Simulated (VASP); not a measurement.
# CdPt (P4/mmm) in VASP: single point with r2SCAN

Aim: the single point of CdPt with r2SCAN.

Program: VASP 6.6.1. These are calculated values, not measurements. Logs are shortened: lines on timing, memory, paths and dates and some standing lists are left out, and cuts for length are marked.

## Step 1: The cell of the first run

Symmetry: P4/mmm, No. 123, tetragonal system. Conventional cell: a = 2.975 Å, b = 2.975 Å, c = 3.845 Å, α = 90.00°, β = 90.00°, γ = 90.00°. Cd (site symmetry 4/mmm) has 8 Pt at 2.85 Å and 6 Cd at 2.97 to 3.85 Å within 3.9 Å. Within 3.9 Å of Pt (site symmetry 4/mmm) lie 8 Cd at 2.85 Å and 6 Pt at 2.97 to 3.85 Å.

## Step 2: Single point, r2SCAN

Input file POSCAR:

```
CdPt
1.0
    2.9748775211      0.0000000000      0.0000000000
    0.0000000000      2.9748775211      0.0000000000
    0.0000000000      0.0000000000      3.8451712258
Cd Pt
1 1
Direct
    0.0000000000      0.0000000000      0.0000000000
    0.5000000000      0.5000000000      0.5000000000
```

Input file INCAR.step1:

```
ALGO = Normal ; EDIFF = 1E-4
ENCUT = 520 ; GGA = PE
ISMEAR = 0 ; LASPH = T
LCHARG = F ; LREAL = F
LWAVE = T ; NBANDS = 18
NELM = 100 ; PREC = Accurate
SIGMA = 0.1
```

Input file INCAR.step2:

```
ALGO = Normal ; EDIFF = 1E-6
ENCUT = 520 ; ISIF = 2
ISMEAR = 0 ; ISTART = 1
LASPH = T ; LCHARG = F
LMIXTAU = T ; LREAL = F
LWAVE = F ; METAGGA = R2SCAN
NBANDS = 18 ; NELM = 100
PREC = Accurate ; SIGMA = 0.1
```

Input file KPOINTS:

```
k-points
0
Gamma
  14 14 12
```

Potentials or basis: VASP PAW PBE potentials, release 64 (Cd, Pt).

On the command line:

```sh
$ cat potpaw_PBE.64/Cd/POTCAR potpaw_PBE.64/Pt/POTCAR > POTCAR
$ cp INCAR.step1 INCAR
$ mpirun -np 1 vasp_std > vasp.out
$ cp INCAR.step2 INCAR
$ mpirun -np 1 vasp_std > vasp.out
```

OUTCAR:

```text
EDIFF = 1E-6
   ENCUT = 520
   ISIF = 2
   ISMEAR = 0
   ISTART = 1
   LASPH = T
   LREAL = F
   METAGGA = R2SCAN
   NELM = 100
   PREC = Accurate

 ion  position               nearest neighbor table
   1  0.000  0.000  0.000-   2 2.85   2 2.85   2 2.85   2 2.85   2 2.85   2 2.85   2 2.85   2 2.85

   2  0.500  0.500  0.500-   1 2.85   1 2.85   1 2.85   1 2.85   1 2.85   1 2.85   1 2.85   1 2.85

  LATTYP: Found a simple tetragonal cell.
 ALAT       =     2.9748775211
 C/A-ratio  =     1.2925477431

  Lattice vectors:

 A1 = (   2.9748775211,   0.0000000000,   0.0000000000)
 A2 = (   0.0000000000,   2.9748775211,   0.0000000000)
 A3 = (   0.0000000000,   0.0000000000,   3.8451712258)

Analysis of symmetry for initial positions (statically):
=====================================================================
 Subroutine PRICEL returns:
 Original cell was already a primitive cell.

 Routine SETGRP: Setting up the symmetry group for a
 simple tetragonal supercell.

 Subroutine GETGRP returns: Found 16 space group operations
 (whereof 16 operations were pure point group operations)
 out of a pool of 16 trial point group operations.

The static configuration has the point symmetry D_4h.

Analysis of symmetry for dynamics (positions and initial velocities):
=====================================================================
 Subroutine PRICEL returns:
 Original cell was already a primitive cell.

 Routine SETGRP: Setting up the symmetry group for a
 simple tetragonal supercell.

 Subroutine GETGRP returns: Found 16 space group operations
 (whereof 16 operations were pure point group operations)
 out of a pool of 16 trial point group operations.

The dynamic configuration has the point symmetry D_4h.

 Subroutine INISYM returns: Found 16 space group operations
 (whereof 16 operations are pure point group operations),
 and found     1 'primitive' translations

----------------------------------------------------------------------------------------

                                     Primitive cell

  volume of cell :      34.0294

  direct lattice vectors                    reciprocal lattice vectors
     2.974877521  0.000000000  0.000000000     0.336148293  0.000000000  0.000000000
     0.000000000  2.974877521  0.000000000     0.000000000  0.336148293  0.000000000
     0.000000000  0.000000000  3.845171226     0.000000000  0.000000000  0.260066442

[... 74 lines left out ...]
   PREC   = accura    normal or accurate (medium, high low for compatibility)
   ISTART =      1    job   : 0-new  1-cont  2-samecut
   ICHARG =      0    charge: 1-file 2-atom 10-const
   ISPIN  =      1    spin polarized calculation?
   LNONCOLLINEAR =      F non collinear calculations
   LSORBIT =      F    spin-orbit coupling
   LASPH  =      T    aspherical Exc in radial PAW
   ENCUT  =  520.0 eV  38.22 Ry    6.18 a.u.   5.53  5.53  7.15*2*pi/ulx,y,z
   NELM   =    100;   NELMIN=  2; NELMDL=  0     # of ELM steps
   EDIFF  = 0.1E-05   stopping-criterion for ELM
   LREAL  =      F    real-space projection
[... 7 lines left out ...]
   TEBEG  =    0.0;   TEEND  =   0.0 temperature during run
   PSTRESS=    0.0 pullay stress
   NELECT =      22.0000    total number of electrons
   NUPDOWN=      -1.0000    fix difference up-down
   EMIN   =  10.00;   EMAX   =-10.00  energy-range for DOS
   EFERMI =   0.00;   METHOD = LEGACY
   ISMEAR =     0;   SIGMA  =   0.10  broadening in eV -4-tet -1-fermi 0-gaus
   EFERMI_NEDOS =   21; number of points for ismear=-14 and -15
   IALGO  =     38    algorithm
   IMIX   =      4    mixing-type and parameters
     AMIX     =   0.40;   BMIX     =  1.00
     AMIX_MAG =   1.60;   BMIX_MAG =  1.00
  volume/ion in A,a.u.               =      17.01       114.82
  Fermi-wavevector in a.u.,A,eV,Ry     =   1.415569  2.675038 27.263846  2.003836
  Thomas-Fermi vector in A             =   2.536994
   LORBIT       =      0    0 simple, 1 ext, 2 COOP (PROOUT), +10 PAW based schemes
   METAGGA = R2SCAN    functional components
   LHFCALC =     F    Hartree Fock is set to
   AEXX    =    0.0000 exact exchange contribution
   IVDW    =     0    specifies the selected vdW correction
   LEPSILON=     F    determine dielectric tensor
   LRPA    =     F    only Hartree local field effects (RPA)
 non-spin polarized calculation
 Gauss-broadening in eV      SIGMA  =   0.10
  energy-cutoff  :      520.00
  volume of cell :       34.03
 maximum number of plane-waves:       942
 NGX is ok and might be reduce to    24
   NGX = 11   NGY = 11   NGZ = 15

 number of electron      22.0000004 magnetization

 Free energy of the ion-electron system (eV)
  ---------------------------------------------------
  ext. energy  EPLUGINS =         0.00000000
  ---------------------------------------------------
  free energy    TOTEN  =       -72.36395828 eV

  energy without entropy =      -72.36140178  energy(sigma->0) =      -72.36268003

 E-fermi :   6.4048     XC(G=0): -13.4687

 val. band max:        6.4004364943   @ k =   0.4286   0.0714   0.4167
 cond. band min:       6.4321257667   @ k =   0.5000   0.1429   0.3333
 fundamental gap:      0.0316892724
 Fermi energy:         6.4047723295

 k-point     1 :       0.0000    0.0000    0.0000
  band No.  band energies     occupation
      1      -3.4292      2.00000
      2      -3.3327      2.00000
      3      -3.1108      2.00000
      4      -2.2623      2.00000
      5      -2.2623      2.00000
      6      -1.9661      2.00000
[... 481 lines left out ...]
      5      -2.3658      2.00000
      6       0.4094      2.00000
[... 10 lines left out ...]
     17      19.9836      0.00000
     18      20.4213      0.00000

 [... further k-points ...]

------------------------ aborting loop because EDIFF is reached ----------------------------------------

  FORCE on cell =-STRESS in cart. coord.  units (eV):
  Direction    XX          YY          ZZ          XY          YZ          ZX
  --------------------------------------------------------------------------------------
  -------------------------------------------------------------------------------------
  Total        0.2555616      0.2555616      0.3336344      0.0000000      0.0000000      0.0000000
  in kB       12.0324018     12.0324018     15.7082404      0.0000000      0.0000000      0.0000000
  external PRESSURE =      13.2576813 kB  Pullay stress =       0.0000000 kB

 VOLUME and BASIS-vectors are now :
 -----------------------------------------------------------------------------
  energy-cutoff  :      520.00
  volume of cell :       34.03
      direct lattice vectors                 reciprocal lattice vectors
     2.974877521  0.000000000  0.000000000     0.336148293  0.000000000  0.000000000
     0.000000000  2.974877521  0.000000000     0.000000000  0.336148293  0.000000000
     0.000000000  0.000000000  3.845171226     0.000000000  0.000000000  0.260066442

 POSITION                                       TOTAL-FORCE (eV/Angst)
 -----------------------------------------------------------------------------------
      0.00000      0.00000      0.00000         0.000000      0.000000      0.000000
      1.48744      1.48744      1.92259         0.000000      0.000000      0.000000
 -----------------------------------------------------------------------------------
    total drift:                                0.000000      0.000000     -0.000000

  FREE ENERGIE OF THE ION-ELECTRON SYSTEM (eV)
  ---------------------------------------------------
  free  energy   TOTEN  =       -72.3639582770 eV

  energy  without entropy=      -72.3614017769  energy(sigma->0) =      -72.36268003
```

Run time: 5.2 min. Hardware: 1 thread of AMD EPYC 7R13 (Zen 3), shared host; peak memory 0.26 GiB.

What came out:

```
Free energy            : -72.3640 eV
Pressure               : 1.3 GPa
Band gap on the k mesh : zero (bands 11 and 12 overlap by 6.05 eV)
```

Caveat: the PAW data sets were made with another functional, which shifts forces and pressure a little; spin-orbit coupling is left out, which moves the levels of the heavy elements.

The gap in the log of VASP goes by the Fermi energy; the results here count the filled bands.